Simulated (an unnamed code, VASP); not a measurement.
## AlN in two plane-wave programs

One calculation is typed for both programs; each brings its own data sets. How far apart do they land? The cell is taken from a series of runs on this material, whose earlier steps may have relaxed, scaled, displaced or heated it; both programs get it as it stands. Other levels of theory on this material are compared in a session of their own.

Method: plane waves, with VASP 6.6.1 beside it; r2SCAN, in the unnamed code.

## Step 1: The starting structure

It takes space group F-43m (No. 216, cubic). The conventional cell has a = 4.368 Å, b = 4.368 Å, c = 4.368 Å, α = 90.00°, β = 90.00°, γ = 90.00°. Nearest to Al lie 4 N at 1.89 Å. Nearest to N lie 4 Al at 1.89 Å. Farther neighbours and most contacts between anions are not listed.

Structure file:

```xyz
2
Lattice="0.0000 2.1840 2.1840 2.1840 0.0000 2.1840 2.1840 2.1840 0.0000" Properties=species:S:1:pos:R:3 pbc="T T T"
Al    0.0000    0.0000    0.0000
N     3.2760    3.2760    3.2760
```

## Step 2: VASP: dielectric response, r2SCAN

The response to a field tests empty states and converges slowly with the mesh.

Lines of VASP's logs that name or quote its potential files are left out.

Contents of INCAR:

```
SYSTEM = AlN
PREC = Accurate
ENCUT = 580
EDIFF = 1E-08
NELM = 120
ISMEAR = 0
SIGMA = 0.01
LREAL = .FALSE.
ALGO = Normal
METAGGA = R2SCAN
LASPH = .TRUE.
NBANDS = 10
LORBIT = 11
LWAVE = .FALSE.
LCHARG = .FALSE.
ISIF = 2
LCALCEPS = .TRUE.
LPEAD = .TRUE.
GGA_COMPAT = .FALSE.
EFERMI = MIDGAP
LMIXTAU = .TRUE.
KPAR = 2
```

Contents of POSCAR:

```
AlN
1.0
    0.0000000000      2.1839935596      2.1839935596
    2.1839935596      0.0000000000      2.1839935596
    2.1839935596      2.1839935596      0.0000000000
Al N
1 1
Direct
    0.0000000000      0.0000000000      0.0000000000
    0.7500000000      0.7500000000      0.7500000000
```

Contents of KPOINTS:

```
Automatic mesh
0
Gamma
9 9 9
0 0 0
```

The projector-augmented-wave data sets are Al and N (PBE family, release 64).

Started as:

```bash
mpirun -np 2 vasp_std
```

Numbers of over 12 decimals in the logs are rounded to 6 here.

The log of the run:

```text
[banner, memory and clock lines left out]
running    2 mpi-ranks, on    1 nodes
 distrk:  each k-point on    1 cores,    2 groups
 distr:  one band on    1 cores,    1 groups

 POSCAR found type information on POSCAR AlN
 POSCAR found :  2 types and       2 ions
|                                                                             |
|               ----> ADVICE to this user running VASP <----                  |
|                                                                             |
|     You enforced a specific xc type in the INCAR file but a different       |
|     [... a line on the potential file left out ...]
|     I HOPE YOU KNOW WHAT YOU ARE DOING!                                     |
|                                                                             |

 LDA part: xc-table for (None), standard interpolation
 POSCAR, INCAR and KPOINTS ok, starting setup
 FFT: planning ... GRIDC
 FFT: planning ... GRID_SOFT
 FFT: planning ... GRID
 WAVECAR not read
 entering main loop
       N       E                     dE             d eps       ncg     rms          rms(c)
DAV:   1     0.690990243553E+01    0.69099E+01   -0.43745E+03   708   0.761E+02
DAV:   2    -0.226223426656E+02   -0.29532E+02   -0.28600E+02   860   0.160E+02
DAV:   3    -0.235115824576E+02   -0.88924E+00   -0.88829E+00   818   0.281E+01
DAV:   4    -0.235164637725E+02   -0.48813E-02   -0.48809E-02   794   0.217E+00
DAV:   5    -0.235165296191E+02   -0.65847E-04   -0.65846E-04   808   0.251E-01    0.888E+00
DAV:   6    -0.188568416056E+02    0.46597E+01   -0.81322E+00   816   0.171E+01    0.397E+00
DAV:   7    -0.193125529875E+02   -0.45571E+00   -0.11539E+00   792   0.674E+00    0.227E+00
DAV:   8    -0.187207215271E+02    0.59183E+00   -0.86596E-01   706   0.600E+00    0.160E+00
DAV:   9    -0.191405794638E+02   -0.41986E+00   -0.25074E-01   704   0.425E+00    0.716E-01
DAV:  10    -0.191671077625E+02   -0.26528E-01   -0.42038E-02   710   0.140E+00    0.358E-01
DAV:  11    -0.191674445903E+02   -0.33683E-03   -0.71079E-04   790   0.267E-01    0.337E-01
DAV:  12    -0.191681078747E+02   -0.66328E-03   -0.31408E-04   748   0.103E-01    0.356E-01
DAV:  13    -0.191793496204E+02   -0.11242E-01   -0.47186E-03   708   0.482E-01    0.444E-01
DAV:  14    -0.191798800416E+02   -0.53042E-03   -0.38662E-04   722   0.175E-01    0.531E-01
[...]
DAV:  25    -0.191795851133E+02    0.16741E-04   -0.21516E-06   716   0.150E-02    0.371E-03
DAV:  26    -0.191795930157E+02   -0.79024E-05   -0.32369E-07   716   0.736E-03    0.138E-03
DAV:  27    -0.191795908869E+02    0.21287E-05   -0.27013E-08   800   0.181E-03    0.811E-04
DAV:  28    -0.191795910967E+02   -0.20976E-06   -0.35136E-09   380   0.615E-04    0.301E-04
DAV:  29    -0.191795909479E+02    0.14877E-06   -0.79232E-10   364   0.358E-04    0.741E-05
DAV:  30    -0.191795910139E+02   -0.66040E-07   -0.22979E-10   362   0.166E-04    0.305E-05
DAV:  31    -0.191795909894E+02    0.24587E-07   -0.13788E-11   362   0.385E-05    0.144E-05
DAV:  32    -0.191795909963E+02   -0.69758E-08   -0.63497E-12   362   0.234E-05
       N       E                     dE             d eps       ncg     rms          rms(c)
SDA:   1    -0.191795910416E+02   -0.19180E+02   -0.79085E-13  2050   0.198E-12   0.000E+00
DMP:   2    -0.191795910441E+02   -0.24820E-08   -0.33479E-11  2050   0.826E-11   0.296E-12
 final diagonalization occupied
 p_tot=( -0.546E+01 -0.546E+01 -0.546E+01 )
       N       E                     dE             d eps       ncg     rms          rms(c)
 p_tot=( -0.546E+01 -0.546E+01 -0.546E+01 )
dp_tot=(  0.000E+00  0.000E+00  0.000E+00 )  diag[e(oo)]=(  1.00000    ---      ---   )
SDA:   1    -0.191795899828E+02    0.10588E-05   -0.12792E-04  2050   0.320E-04   0.000E+00
 p_tot=( -0.546E+01 -0.546E+01 -0.546E+01 )
dp_tot=(  0.128E-02  0.384E-07  0.385E-07 )  diag[e(oo)]=(  2.11104    ---      ---   )
DMP:   2    -0.191796002723E+02   -0.10290E-04   -0.90123E-05  2050   0.124E-04   0.195E-04
 p_tot=( -0.546E+01 -0.546E+01 -0.546E+01 )
dp_tot=(  0.272E-02  0.824E-07  0.827E-07 )  diag[e(oo)]=(  3.36452    ---      ---   )
DMP:   3    -0.191796063066E+02   -0.60343E-05   -0.26962E-05  2050   0.277E-05   0.765E-05
 p_tot=( -0.546E+01 -0.546E+01 -0.546E+01 )
dp_tot=(  0.371E-02  0.114E-06  0.114E-06 )  diag[e(oo)]=(  4.22126    ---      ---   )
DMP:   4    -0.191796076777E+02   -0.13710E-05   -0.70089E-06  2050   0.169E-05   0.123E-06
 p_tot=( -0.546E+01 -0.546E+01 -0.546E+01 )
dp_tot=(  0.412E-02  0.129E-06  0.129E-06 )  diag[e(oo)]=(  4.58067    ---      ---   )
DMP:   5    -0.191796079945E+02   -0.31680E-06   -0.50841E-06  2050   0.136E-05  -0.162E-06
 p_tot=( -0.546E+01 -0.546E+01 -0.546E+01 )
dp_tot=(  0.414E-02  0.132E-06  0.133E-06 )  diag[e(oo)]=(  4.59494    ---      ---   )
DMP:   6    -0.191796082964E+02   -0.30190E-06   -0.30700E-06  2050   0.641E-06   0.243E-06
 p_tot=( -0.546E+01 -0.546E+01 -0.546E+01 )
dp_tot=(  0.399E-02  0.130E-06  0.131E-06 )  diag[e(oo)]=(  4.46862    ---      ---   )
DMP:   7    -0.191796084668E+02   -0.17042E-06   -0.13484E-06  2050   0.292E-06   0.868E-07
 p_tot=( -0.546E+01 -0.546E+01 -0.546E+01 )
dp_tot=(  0.385E-02  0.127E-06  0.128E-06 )  diag[e(oo)]=(  4.34223    ---      ---   )
DMP:   8    -0.191796085394E+02   -0.72634E-07   -0.80036E-07  2050   0.186E-06   0.272E-07
 p_tot=( -0.546E+01 -0.546E+01 -0.546E+01 )
[...]
DMP:   2    -0.191795910442E+02   -0.18088E-07   -0.11485E-12  2050   0.236E-11  -0.542E-11
DMP:   3    -0.191795910440E+02    0.19315E-09   -0.89154E-12  2050   0.216E-11   0.174E-12
 final diagonalization occupied
 p_tot=( -0.546E+01 -0.546E+01 -0.546E+01 )
       N       E                     dE             d eps       ncg     rms          rms(c)
 p_tot=( -0.546E+01 -0.546E+01 -0.546E+01 )
dp_tot=(  0.000E+00  0.000E+00  0.000E+00 )  diag[e(oo)]=(    ---    1.00000    ---   )
SDA:   1    -0.191795899836E+02    0.10606E-05   -0.12792E-04  2050   0.320E-04   0.000E+00
 p_tot=( -0.546E+01 -0.546E+01 -0.546E+01 )
dp_tot=(  0.421E-07  0.128E-02  0.366E-07 )  diag[e(oo)]=(    ---    2.11103    ---   )
DMP:   2    -0.191796002717E+02   -0.10288E-04   -0.90123E-05  2050   0.124E-04   0.195E-04
 p_tot=( -0.546E+01 -0.546E+01 -0.546E+01 )
dp_tot=(  0.874E-07  0.272E-02  0.814E-07 )  diag[e(oo)]=(    ---    3.36451    ---   )
DMP:   3    -0.191796063062E+02   -0.60344E-05   -0.26962E-05  2050   0.277E-05   0.765E-05
 p_tot=( -0.546E+01 -0.546E+01 -0.546E+01 )
dp_tot=(  0.118E-06  0.371E-02  0.114E-06 )  diag[e(oo)]=(    ---    4.22125    ---   )
DMP:   4    -0.191796076774E+02   -0.13712E-05   -0.70088E-06  2050   0.169E-05   0.123E-06
 p_tot=( -0.546E+01 -0.546E+01 -0.546E+01 )
dp_tot=(  0.130E-06  0.412E-02  0.129E-06 )  diag[e(oo)]=(    ---    4.58066    ---   )
DMP:   5    -0.191796079943E+02   -0.31691E-06   -0.50841E-06  2050   0.136E-05  -0.162E-06
 p_tot=( -0.546E+01 -0.546E+01 -0.546E+01 )
dp_tot=(  0.129E-06  0.414E-02  0.129E-06 )  diag[e(oo)]=(    ---    4.59493    ---   )
DMP:   6    -0.191796082963E+02   -0.30197E-06   -0.30699E-06  2050   0.641E-06   0.243E-06
 p_tot=( -0.546E+01 -0.546E+01 -0.546E+01 )
dp_tot=(  0.123E-06  0.399E-02  0.123E-06 )  diag[e(oo)]=(    ---    4.46861    ---   )
DMP:   7    -0.191796084667E+02   -0.17044E-06   -0.13484E-06  2050   0.292E-06   0.868E-07
 p_tot=( -0.546E+01 -0.546E+01 -0.546E+01 )
dp_tot=(  0.118E-06  0.385E-02  0.118E-06 )  diag[e(oo)]=(    ---    4.34222    ---   )
DMP:   8    -0.191796085394E+02   -0.72697E-07   -0.80036E-07  2050   0.186E-06   0.272E-07
 p_tot=( -0.546E+01 -0.546E+01 -0.546E+01 )
dp_tot=(  0.116E-06  0.376E-02  0.115E-06 )  diag[e(oo)]=(    ---    4.26874    ---   )
DMP:   9    -0.191796085898E+02   -0.50381E-07   -0.51670E-07  2050   0.102E-06   0.517E-07
 p_tot=( -0.546E+01 -0.546E+01 -0.546E+01 )
dp_tot=(  0.116E-06  0.373E-02  0.115E-06 )  diag[e(oo)]=(    ---    4.24310    ---   )
DMP:  10    -0.191796086224E+02   -0.32601E-07   -0.24640E-07  2050   0.443E-07   0.333E-07
 p_tot=( -0.546E+01 -0.546E+01 -0.546E+01 )
dp_tot=(  0.116E-06  0.373E-02  0.115E-06 )  diag[e(oo)]=(    ---    4.24113    ---   )
DMP:  11    -0.191796086368E+02   -0.14351E-07   -0.11154E-07  2050   0.229E-07   0.960E-08
 p_tot=( -0.546E+01 -0.546E+01 -0.546E+01 )
dp_tot=(  0.116E-06  0.373E-02  0.115E-06 )  diag[e(oo)]=(    ---    4.24383    ---   )
DMP:  12    -0.191796086434E+02   -0.66433E-08   -0.66095E-08  2050   0.139E-07   0.504E-08
 final diagonalization full
 p_tot=( -0.546E+01 -0.546E+01 -0.546E+01 )
dp_tot=(  0.115E-06  0.373E-02  0.115E-06 )  diag[e(oo)]=(    ---    4.24387    ---   )
       N       E                     dE             d eps       ncg     rms          rms(c)
SDA:   1    -0.191795910463E+02    0.17590E-04   -0.53764E-11  2050   0.134E-10   0.000E+00
DMP:   2    -0.191795910437E+02    0.25813E-08   -0.36281E-12  2050   0.286E-11  -0.511E-11
 final diagonalization occupied
 p_tot=( -0.546E+01 -0.546E+01 -0.546E+01 )
       N       E                     dE             d eps       ncg     rms          rms(c)
 p_tot=( -0.546E+01 -0.546E+01 -0.546E+01 )
dp_tot=(  0.000E+00  0.000E+00  0.000E+00 )  diag[e(oo)]=(    ---      ---    1.00000 )
SDA:   1    -0.191795899826E+02    0.10637E-05   -0.12792E-04  2050   0.320E-04   0.000E+00
 p_tot=( -0.546E+01 -0.546E+01 -0.546E+01 )
dp_tot=(  0.342E-07  0.348E-07  0.128E-02 )  diag[e(oo)]=(    ---      ---    2.11103 )
DMP:   2    -0.191796002716E+02   -0.10289E-04   -0.90123E-05  2050   0.124E-04   0.195E-04
 p_tot=( -0.546E+01 -0.546E+01 -0.546E+01 )
dp_tot=(  0.767E-07  0.777E-07  0.272E-02 )  diag[e(oo)]=(    ---      ---    3.36451 )
DMP:   3    -0.191796063060E+02   -0.60345E-05   -0.26962E-05  2050   0.277E-05   0.765E-05
 p_tot=( -0.546E+01 -0.546E+01 -0.546E+01 )
dp_tot=(  0.108E-06  0.109E-06  0.371E-02 )  diag[e(oo)]=(    ---      ---    4.22125 )
DMP:   4    -0.191796076773E+02   -0.13713E-05   -0.70088E-06  2050   0.169E-05   0.123E-06
 p_tot=( -0.546E+01 -0.546E+01 -0.546E+01 )
dp_tot=(  0.121E-06  0.122E-06  0.412E-02 )  diag[e(oo)]=(    ---      ---    4.58066 )
DMP:   5    -0.191796079943E+02   -0.31695E-06   -0.50840E-06  2050   0.136E-05  -0.162E-06
 p_tot=( -0.546E+01 -0.546E+01 -0.546E+01 )
dp_tot=(  0.121E-06  0.122E-06  0.414E-02 )  diag[e(oo)]=(    ---      ---    4.59492 )
DMP:   6    -0.191796082963E+02   -0.30197E-06   -0.30699E-06  2050   0.641E-06   0.243E-06
 p_tot=( -0.546E+01 -0.546E+01 -0.546E+01 )
dp_tot=(  0.115E-06  0.116E-06  0.399E-02 )  diag[e(oo)]=(    ---      ---    4.46861 )
DMP:   7    -0.191796084667E+02   -0.17046E-06   -0.13484E-06  2050   0.292E-06   0.868E-07
 p_tot=( -0.546E+01 -0.546E+01 -0.546E+01 )
dp_tot=(  0.110E-06  0.110E-06  0.385E-02 )  diag[e(oo)]=(    ---      ---    4.34222 )
DMP:   8    -0.191796085394E+02   -0.72711E-07   -0.80036E-07  2050   0.186E-06   0.272E-07
 p_tot=( -0.546E+01 -0.546E+01 -0.546E+01 )
dp_tot=(  0.107E-06  0.108E-06  0.376E-02 )  diag[e(oo)]=(    ---      ---    4.26874 )
DMP:   9    -0.191796085898E+02   -0.50388E-07   -0.51670E-07  2050   0.102E-06   0.517E-07
 p_tot=( -0.546E+01 -0.546E+01 -0.546E+01 )
dp_tot=(  0.107E-06  0.108E-06  0.373E-02 )  diag[e(oo)]=(    ---      ---    4.24310 )
DMP:  10    -0.191796086224E+02   -0.32593E-07   -0.24640E-07  2050   0.443E-07   0.333E-07
 p_tot=( -0.546E+01 -0.546E+01 -0.546E+01 )
dp_tot=(  0.107E-06  0.108E-06  0.373E-02 )  diag[e(oo)]=(    ---      ---    4.24113 )
DMP:  11    -0.191796086368E+02   -0.14350E-07   -0.11154E-07  2050   0.229E-07   0.960E-08
 p_tot=( -0.546E+01 -0.546E+01 -0.546E+01 )
dp_tot=(  0.107E-06  0.108E-06  0.373E-02 )  diag[e(oo)]=(    ---      ---    4.24383 )
DMP:  12    -0.191796086434E+02   -0.66420E-08   -0.66095E-08  2050   0.139E-07   0.504E-08
 final diagonalization full
 p_tot=( -0.546E+01 -0.546E+01 -0.546E+01 )
dp_tot=(  0.107E-06  0.108E-06  0.373E-02 )  diag[e(oo)]=(    ---      ---    4.24387 )
   1 F= -.19179609E+02 E0= -.19179609E+02  d E =0.000000E+00
```

From OUTCAR (step 2):

```text
ion  position               nearest neighbor table
   1  0.000  0.000  0.000-   2 1.89   2 1.89   2 1.89   2 1.89
   2  0.750  0.750  0.750-   1 1.89   1 1.89   1 1.89   1 1.89

  LATTYP: Found a face centered cubic cell.
 ALAT       =     4.3679871192

 Subroutine GETGRP returns: Found 24 space group operations
 (whereof 24 operations were pure point group operations)

The static configuration has the point symmetry T_d .

 Found     35 irreducible k-points:

   k-points           NKPTS =     35   k-points in BZ     NKDIM =     35   number of bands    NBANDS=     10

   dimension x,y,z NGX =    24 NGY =   24 NGZ =   24
   dimension x,y,z NGXF=    48 NGYF=   48 NGZF=   48

   ENCUT  =  580.0 eV  42.63 Ry    6.53 a.u.   6.07  6.07  6.07*2*pi/ulx,y,z

   NELECT =       8.0000    total number of electrons

 k-points in reciprocal lattice and weights: Automatic mesh
   0.00000000  0.00000000  0.00000000       0.001
   0.11111111  0.00000000  0.00000000       0.011
   0.22222222  0.00000000  0.00000000       0.011
   0.33333333  0.00000000  0.00000000       0.011
   0.44444444  0.00000000  0.00000000       0.011
   0.11111111  0.11111111  0.00000000       0.008
   0.22222222  0.11111111  0.00000000       0.033
   0.33333333  0.11111111  0.00000000       0.033
   0.44444444  0.11111111  0.00000000       0.033
[...]
-0.33333333  0.44444444  0.11111111       0.033
  -0.33333333  0.44444444  0.22222222       0.033

 average (electrostatic) potential at core
       1 -74.5225       2 -62.7681

            Ionic dipole moment: p[ion]=(    -5.45998    -5.45998    -5.45998 ) |e| Angst

 Total electronic dipole moment: p[elc]=(    -0.00011    -0.00011     0.00363 ) |e| Angst

 MACROSCOPIC STATIC DIELECTRIC TENSOR (including local field effects)
 ------------------------------------------------------
           4.243874    -0.000000     0.000000
           0.000000     4.243874    -0.000000
           0.000000     0.000000     4.243874
 ------------------------------------------------------

 PIEZOELECTRIC TENSOR (including local field effects) (C/m^2)
          XX          YY          ZZ          XY          YZ          ZX
  --------------------------------------------------------------------------------
  x     0.00000     0.00000     0.00000     0.00000     0.59382    -0.00000
  y    -0.00000     0.00000    -0.00000     0.00000     0.00000     0.59382
  z     0.00000     0.00000     0.00000     0.59382     0.00000    -0.00000

 BORN EFFECTIVE CHARGES (including local field effects) (in |e|, cummulative output)
 ---------------------------------------------------------------------------------
 ion    1
    1     2.51818     0.00000     0.00000
    2     0.00000     2.51818     0.00000
    3     0.00000     0.00000     2.51818
 ion    2
    1    -2.51818     0.00000    -0.00000
    2     0.00000    -2.51818    -0.00000
    3    -0.00000     0.00000    -2.51818

  Total       -0.0068068     -0.0068068     -0.0068068      0.0000000      0.0000000     -0.0000000
  in kB       -0.5234432     -0.5234432     -0.5234432      0.0000000      0.0000000     -0.0000000
  external PRESSURE =      -0.5234432 kB  Pullay stress =       0.0000000 kB

  energy-cutoff  :      580.00
  volume of cell :       20.83
      direct lattice vectors                 reciprocal lattice vectors
     0.000000000  2.183993560  2.183993560    -0.228938404  0.228938404  0.228938404
     2.183993560  0.000000000  2.183993560     0.228938404 -0.228938404  0.228938404
     2.183993560  2.183993560  0.000000000     0.228938404  0.228938404 -0.228938404

 POSITION                                       TOTAL-FORCE (eV/Angst)
 -----------------------------------------------------------------------------------
      0.00000      0.00000      0.00000         0.000000      0.000000      0.000000
      3.27599      3.27599      3.27599        -0.000000     -0.000000     -0.000000
 -----------------------------------------------------------------------------------
    total drift:                                0.000000      0.000000      0.000000
```

(Continued in part 2 of 2.)

[Lines on the potential files, build, host, timing and source positions are cut from VASP's logs without a mark.]

[Logs are printed without paths, hosts, clocks, repeated set-up lines and the standing remarks that a program may print on its own settings, such as how far it seeks lower states.]

[Hosts, paths, dates, database ids (printed as entryN), source tags and the programs' standing remarks are cut or masked in the printed files.]

[VASP runs that did not converge can be left out without a line of their own.]
